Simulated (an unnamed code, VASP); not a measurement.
# CsBr in two plane-wave programs

One calculation is typed for both programs; each brings its own data sets. How far apart do they land? The structure shown is the end of the unnamed-code relaxation below.

Program: the unnamed code. Level of theory: plane waves, with VASP 6.6.1 beside it; HSE06. Results are calculated unless marked as measured.

## Step 1: The structure

It takes space group Pm-3m (No. 221, cubic). The conventional cell has a = 4.358 Å, b = 4.358 Å, c = 4.358 Å, α = 90.00°, β = 90.00°, γ = 90.00°. Cs has 8 Br at 3.77 Å nearest. Nearest to Br lie 8 Cs at 3.77 Å. Farther neighbours and most contacts between anions are not listed.

## Step 2: unnamed code: relaxation, HSE06

The unnamed code runs on its default PAW (the set named soft_2) files.

This run makes the geometry at which the two programs are then compared.

Contents of input.yaml:

```yaml
crystal:
  lattice:
    - [4.286, 0.0, 0.0]
    - [0.0, 4.286, 0.0]
    - [0.0, 0.0, 4.286]
  atoms:
    - { symbol: Cs, position: [0.0, 0.0, 0.0] }
    - { symbol: Br, position: [0.5, 0.5, 0.5] }
kpoints:
  mp_grid: { grid: [4, 4, 4] }
hamiltonian:
  xc: hse06
scf:
  occupations: { method: gaussian, width: 0.02 }
output:
  forces: true
  stress: true
  eigenvalues: true
relax:
  adjacent_minimum: "off"
  f_tol: 0.005
  max_steps: 15
  cell: { stress_tol: 0.03 }
```

On the command line:

```sh
$ dft run input.yaml --threads 4 --pin off --max-ram 8192MiB --backend cpu --events-out ev --progress --plain --runs-dir out
```

Numbers of over 12 decimals in the logs are rounded to 6 here.

Output:

```text
Engine: dft, aarch64-unknown-linux-gnu
Pseudopotentials: kind: paw
Pseudopotential: Cs, paw, valence charge 9, recommended cutoff 420 eV (normal), Cs.paw
Pseudopotential: Br, paw, valence charge 7, recommended cutoff 420 eV (normal), Br.paw
Functional definition: HSE06
  parameter a = 0.25
  parameter omega = 0.11/bohr
  exchange = pbe_x - a*pbe_x_sr(omega) + a*exact_x_sr(omega)
  correlation = pbe_c
Crystal: 2 atoms, lattice volume = 78.733 Å³
Basis set: ecut = 420 eV, 1551 PW (Γ), exchange–correlation on 60×60×60 points (8 copies of the dense FFT grid, shifted against one another)
Bands: 12, of which v1, the nominal top of the filled ones, is band 8 counted from 1 (7 counted from 0)
Symmetry: 48 space group operations
Space group: Pm-3m (ITA 221), of the structure as read, at distance tolerance 4.3e-5 Å
k-points: 10 of 64
Non-local potential: Cs, projectors of the file, l = 0: 3, l = 1: 2, l = 2: 2, l = 3: 2
Non-local potential: Br, projectors of the file, l = 0: 2, l = 1: 2, l = 2: 2
PAW form: soft (Blöchl's): semilocal exchange-correlation on the pseudo side does not see the compensation charge
PAW frozen core: Cs, regenerated for the run's functional, and the local potential with it (the file was generated under x = pbe(κ = 0.804, μ = 0.219515), c = pbe(β = 0.066725))
PAW frozen core: Br, regenerated for the run's functional, and the local potential with it (the file was generated under x = pbe(κ = 0.804, μ = 0.219515), c = pbe(β = 0.066725))
PAW one-centre angular grid: Cs, 194 points (default); XC on 96 Gauss nodes
PAW one-centre angular grid: Br, 110 points (default); XC on 64 Gauss nodes
Initial density: superposition of atomic densities (neutral atoms: chi_scale 0, normalization atom), corrected by the library's trained network
Initial wavefunctions: pseudopotential atomic-orbital guess
Functional: x = pbe(κ = 0.804, μ = 0.219515), c = pbe(β = 0.066725), warm-up for x = pbe(κ = 0.804, μ = 0.219515) + 0.25 (exact − pbe) at short range (hse, ω = 0.207870 Å⁻¹), c = pbe(β = 0.066725); HSE06 as pw.x's `hse` composes it (authors' and Libxc's form: `xc: wpbeh`)
SCF iter   1: F=—  HF=-8457.459705 eV  |F-HF|=—  |Δ(HF+E_count)|=         —  Δρ=1.13e-3  dr2=1.61e-3  ethr=1.77e-3  ⟨swp⟩=2.5  Hψ=921  notcnv=0
preconditioner: auto → none  [insulator: Δε(μ)=4.508 eV  Ē_g=11.726 eV  σ=0.020 eV  W_gap=1.00  n_scr=18 (ndim 8)  ℏωp=15.7 eV  f_vac=0.000  D(μ)=0.00/eV (n_scr^D=0)]
iter 2 solved again at ethr=2.20e-7 eV; its pass at ethr=1.01e-5 eV (dr2=3.52e-5 eV) is discarded
SCF iter   2: F=-8457.459521 eV  HF=-8457.459459 eV  |F-HF|=6.19e-5  |Δ(HF+E_count)|=   2.46e-4  Δρ=1.95e-4  dr2=3.37e-5  ethr=2.20e-7  ⟨swp⟩=4.0  Hψ=698  notcnv=0  defer=1
SCF 1 stopped early in 2 iterations: F = -8457.459521 eV  dr2 = 3.37e-5
  greatest PAW one-centre occupation: 0.925 electrons in one spin orbital (limit 2), on the Cs atom at site 0 (counted from 0), in its partial waves of l = 0
Initial density: handed on by an earlier stage of this run
Initial wavefunctions: those handed on with the density
Functional: x = pbe(κ = 0.804, μ = 0.219515) + 0.25 (exact − pbe) at short range (hse, ω = 0.207870 Å⁻¹), c = pbe(β = 0.066725); HSE06 as pw.x's `hse` composes it (authors' and Libxc's form: `xc: wpbeh`)
Exchange kernel: α = 0.2500, screened, ω = 0.2079 Å⁻¹, Wigner–Seitz truncation, v(0) = 1039.9337 eV·Å³, q-mesh 4×4×4, nearest image of the exchange supercell L = 17.14 Å, pair-density grid 18×18×18, without the augmentation charges, whose exchange is taken in its separable form by FFT convolution over the k-point mesh (sized by the pseudopotential files, 30×30×30 at the most), smooth part of the exact exchange by density-matrix convolution
Frozen-core exchange: fock
SCF iter   1: F=—  HF=-8464.451210 eV  |F-HF|=—  |Δ(HF+E_count)|=         —  Δρ=2.60e-3  dr2=5.48e-3  ethr=2.10e-6  ⟨swp⟩=8.0  Hψ=658  notcnv=0
preconditioner: auto → none  [insulator: Δε(μ)=5.739 eV  Ē_g=13.296 eV  σ=0.020 eV  W_gap=1.00  n_scr=18 (ndim 8)  ℏωp=15.7 eV  f_vac=0.000  D(μ)=0.00/eV (n_scr^D=0)]
SCF iter   2: F=—  HF=-8464.449315 eV  |F-HF|=—  |Δ(HF+E_count)|=   1.89e-3  Δρ=1.14e-3  dr2=7.04e-4  ethr=2.10e-6  ⟨swp⟩=3.9  Hψ=390  notcnv=0
SCF iter   3: F=—  HF=-8464.450927 eV  |F-HF|=—  |Δ(HF+E_count)|=   1.61e-3  Δρ=4.51e-4  dr2=1.73e-4  ethr=2.10e-6  ⟨swp⟩=3.3  Hψ=280  notcnv=0
SCF iter   4: F=—  HF=-8464.450876 eV  |F-HF|=—  |Δ(HF+E_count)|=   5.11e-5  Δρ=6.65e-5  dr2=5.18e-6  ethr=1.04e-6  ⟨swp⟩=2.9  Hψ=222  notcnv=0
SCF iter   5: F=-8464.450892 eV  HF=-8464.450893 eV  |F-HF|=1.24e-6  |Δ(HF+E_count)|=   1.71e-5  Δρ=2.52e-5  dr2=9.43e-7  ethr=2.19e-8  ⟨swp⟩=3.9  Hψ=310  notcnv=0
SCF 2 stopped early in 5 iterations: F = -8464.450892 eV  dr2 = 9.43e-7
[...]
SCF iter   2: F=—  HF=-8464.459641 eV  |F-HF|=—  |Δ(HF+E_count)|=   5.02e-9  Δρ=1.81e-6  dr2=8.74e-10  ethr=1.11e-10  ⟨swp⟩=3.5  Hψ=250  notcnv=0
SCF iter   3: F=—  HF=-8464.459641 eV  |F-HF|=—  |Δ(HF+E_count)|=   2.35e-9  Δρ=4.67e-7  dr2=3.02e-10  ethr=4.11e-12  ⟨swp⟩=3.9  Hψ=278  notcnv=0
[...]
SCF 12 converged in 4 iterations: F = -8464.459641 eV  dr2 = 3.32e-12
  Residual-converged pass: ⟨swp⟩=5.0  Hψ=398  notcnv=0  max |occ|·‖R‖ = 9.6e-9 eV (tolerance 1.0e-8 eV)  dr2=3.05e-12  dr2_onsite=1.35e-13  max |Δocc| = 0.0e0
[...]
SCF iter   1: F=—  HF=-8464.460320 eV  |F-HF|=—  |Δ(HF+E_count)|=         —  Δρ=5.31e-5  dr2=3.39e-7  ethr=1.42e-9  ⟨swp⟩=19.7  Hψ=1446  notcnv=17
preconditioner: auto → none  [insulator: Δε(μ)=5.952 eV  Ē_g=13.714 eV  σ=0.020 eV  W_gap=1.00  n_scr=18 (ndim 8)  ℏωp=15.3 eV  f_vac=0.000  D(μ)=0.00/eV (n_scr^D=0)]
SCF iter   2: F=—  HF=-8464.460321 eV  |F-HF|=—  |Δ(HF+E_count)|=   1.28e-6  Δρ=2.70e-5  dr2=1.08e-7  ethr=1.42e-9  ⟨swp⟩=3.2  Hψ=241  notcnv=0  defer=2
iter 3 solved again at ethr=6.31e-12 eV; its pass at ethr=4.83e-10 eV (dr2=1.01e-9 eV) is discarded
SCF iter   3: F=—  HF=-8464.460321 eV  |F-HF|=—  |Δ(HF+E_count)|=   4.69e-7  Δρ=9.71e-7  dr2=1.15e-9  ethr=6.31e-12  ⟨swp⟩=4.6  Hψ=593  notcnv=0  defer=12
eigensolver tolerance schedule: the retry pair's looser diagonalisation over-reported the residual by 0.11 of it (diagonalisation noise at 0.11 of the residual, at the tolerance the schedule requests for it); recorded, not acted on — ethr = c·dr2/N_el stays at c = 1.0e-1
SCF iter   4: F=—  HF=-8464.460321 eV  |F-HF|=—  |Δ(HF+E_count)|=   1.55e-8  Δρ=3.28e-7  dr2=2.71e-11  ethr=5.68e-12  ⟨swp⟩=4.5  Hψ=389  notcnv=0  defer=40
SCF iter   5: F=-8464.460321 eV  HF=-8464.460321 eV  |F-HF|=3.36e-9  |Δ(HF+E_count)|=  8.73e-11  Δρ=9.63e-8  dr2=2.24e-12  ethr=1.00e-12  ⟨swp⟩=6.6  Hψ=337  notcnv=0
SCF 14 converged in 5 iterations: F = -8464.460321 eV  dr2 = 2.24e-12
  greatest PAW one-centre occupation: 0.928 electrons in one spin orbital (limit 2), on the Cs atom at site 0 (counted from 0), in its partial waves of l = 0
hybrid outer 1: dexx = +7.722e-7 eV, tail = 6.27e-9 eV
Exchange kernel: α = 0.2500, screened, ω = 0.2079 Å⁻¹, Wigner–Seitz truncation, v(0) = 1040.8656 eV·Å³, q-mesh 4×4×4, nearest image of the exchange supercell L = 17.43 Å, pair-density grid 18×18×18, without the augmentation charges, whose exchange is taken in its separable form by FFT convolution over the k-point mesh (sized by the pseudopotential files, 30×30×30 at the most), smooth part of the exact exchange by density-matrix convolution
Frozen-core exchange: fock
SCF iter   1: F=—  HF=-8464.460322 eV  |F-HF|=—  |Δ(HF+E_count)|=         —  Δρ=6.44e-7  dr2=2.45e-10  ethr=1.96e-10  ⟨swp⟩=16.9  Hψ=745  notcnv=0
preconditioner: auto → none  [insulator: Δε(μ)=5.497 eV  Ē_g=13.167 eV  σ=0.020 eV  W_gap=1.00  n_scr=18 (ndim 8)  ℏωp=15.3 eV  f_vac=0.000  D(μ)=0.00/eV (n_scr^D=0)]
SCF iter   2: F=—  HF=-8464.460322 eV  |F-HF|=—  |Δ(HF+E_count)|=  5.46e-12  Δρ=1.87e-7  dr2=7.50e-12  ethr=1.07e-12  ⟨swp⟩=3.1  Hψ=241  notcnv=0
SCF iter   3: F=-8464.460322 eV  HF=-8464.460322 eV  |F-HF|=7.28e-12  |Δ(HF+E_count)|=  2.73e-11  Δρ=3.06e-8  dr2=8.40e-13  ethr=1.00e-12  ⟨swp⟩=2.0  Hψ=200  notcnv=0
SCF 15 converged in 3 iterations: F = -8464.460322 eV  dr2 = 8.40e-13
  Residual-converged pass: ⟨swp⟩=4.9  Hψ=373  notcnv=0  max |occ|·‖R‖ = 7.9e-9 eV (tolerance 1.0e-8 eV)  dr2=9.45e-13  dr2_onsite=1.33e-14  max |Δocc| = 0.0e0
hybrid outer 2: dexx = +4.579e-11 eV, tail = 2.71e-12 eV, Δε = 1.11e-5 eV (about 2.14e-7 eV left of the loop's levels)
relax step   5: F+E_penalty+E_count = -8464.46032210 eV  Δ(F+E_penalty+E_count) = -6.816e-4 eV  max|allowed force component| = 1.150e-31 eV/Å  Δτ_max = 0.0000 Å  P = +0.003 GPa  Ω = 82.791 Å³  stress off target by 2.83e-3 GPa  SCF on the basis re-selected at this cell (its energy is not comparable with the rows above)  (8 SCF iters)
basis re-selected at this cell: Δ(F+E_penalty+E_count) = -6.816e-4 eV, ΔP = +0.000 GPa vs the last step (what re-selecting the basis moved, of the pressure what is left beyond the Pulay correction that the steps carried, after the strain that the cell walked since its last selection, with what the two solves' SCF thresholds leave and, on support functions, any second-order correction that the steps lacked; it is no m [...]
hybrid SCF converged: 2 outer / 8 inner (+0 warm-up), last move |dexx| = 4.58e-11 eV, tail = 2.71e-12 eV
Stability not checked: this state was not tested for a lower state beside it, because the functional holds exact exchange (a hybrid, or Hartree-Fock), whose exchange loop this test does not read (fock_operator; see scf.lower_state_search)
Free energy (F): -8464.460322 eV
Frozen-core exchange: fock
Harris-Foulkes:  -8464.460322 eV  (|F-HF|=7.28e-12)
Internal energy: -8464.460322 eV  (E = F + TS)
E sigma→0 (E₀):  -8464.460322 eV
Fermi energy:    4.614057 eV
--- Per-component energies (eV) ---
  E_band       = -83.635211
  E_kinetic    = 276.105593
  E_local      = -432.046499  (includes V_loc(G=0)·N_el)
  E_nonlocal   = 99.998192
  E_hartree    = 128.116044
  E_xc         = -348.950430
  E_vxc        = -185.799188  (∫ρ·V_xc dr)
  E_exx        = -29.461953  (= α·E_x^exact, valence–valence)
  E_paw        = -7381.466262  (= ΣΔE_a)
  E_vpaw       = -39.201495  (= ΣTr[D̂ρ^β])
  E_aug_tail   = -0.000002  (compensation charges beyond the density's cutoff)
  E_ewald      = -776.233987
  E_core_change = -0.521018  (= ΣΔE_core)
  E_smearing   = -0.000000  (= −TS)
  E_closure    = 0.000000  (closes the sum)
  Σ components = -8464.460322   (vs F -8464.460322, Δ=0.00e0)
--- Forces (eV/Å), atoms counted from 1 ---
  atom   1  Cs    -0.00000000    -0.00000000    -0.00000000
  atom   2  Br     0.00000000    -0.00000000    -0.00000000
  max |Σ_I F_I| component: 2.96e-31 eV/Å
--- Stress (GPa, compression-positive) ---
        0.002834      -0.000000      -0.000000
       -0.000000       0.002834      -0.000000
       -0.000000      -0.000000       0.002834
  P = ⅓ Tr σ = 0.0028 GPa (0.028 kbar)
--- Band table (eV; the first three rows and the last of 10) ---
  k-point 0: bands = [... 4 lower, -4.8975, 1.8528, 1.8528, 1.8528, 7.3627, 7.9633, 7.9633, 12.2243]
  k-point 1: bands = [... 4 lower, -4.8490, 1.1454, 1.7677, 1.7677, 8.3519, 8.6255, 9.1677, 11.9468]
  k-point 2: bands = [... 4 lower, -4.7991, 0.5835, 1.6788, 1.6788, 8.9883, 10.1902, 10.5795, 11.2253]
  k-point 9: bands = [... 4 lower, -5.2655, 0.7418, 0.7418, 0.7418, 11.2982, 11.2982, 11.2982, 12.0098]
--- Relaxed structure (4 steps of the walk, 4 accepted, 1 SCFs on fresh bases) ---
  F+E_penalty+E_count = -8464.46032210 eV   max|allowed force component| = 1.150e-31 eV/Å   (the final SCF, on the basis selected at the relaxed cell)
  cell:  # Å, volume = 82.7910 Å³
    - [4.358407, 0, 0]
    - [0, 4.358407, 0.0]
    - [0, 0.0, 4.358407]
  atoms:
    - { symbol: Cs, position: [0, 0, 0] }
    - { symbol: Br, position: [0.5, 0.5, 0.5] }
```

The job ended after 38 s (4 threads of Arm Neoverse V1, shared host; peak memory 1.1 GiB).

(Continued in part 2 of 2.)

[Lines on the potential files, build, host, timing and source positions are cut from VASP's logs without a mark.]

[Logs are printed without paths, hosts, clocks, repeated set-up lines and the standing remarks that a program may print on its own settings, such as how far it seeks lower states.]

[Hosts, paths, dates, database ids (printed as entryN), source tags and the programs' standing remarks are cut or masked in the printed files.]

[VASP runs that did not converge can be left out without a line of their own.]
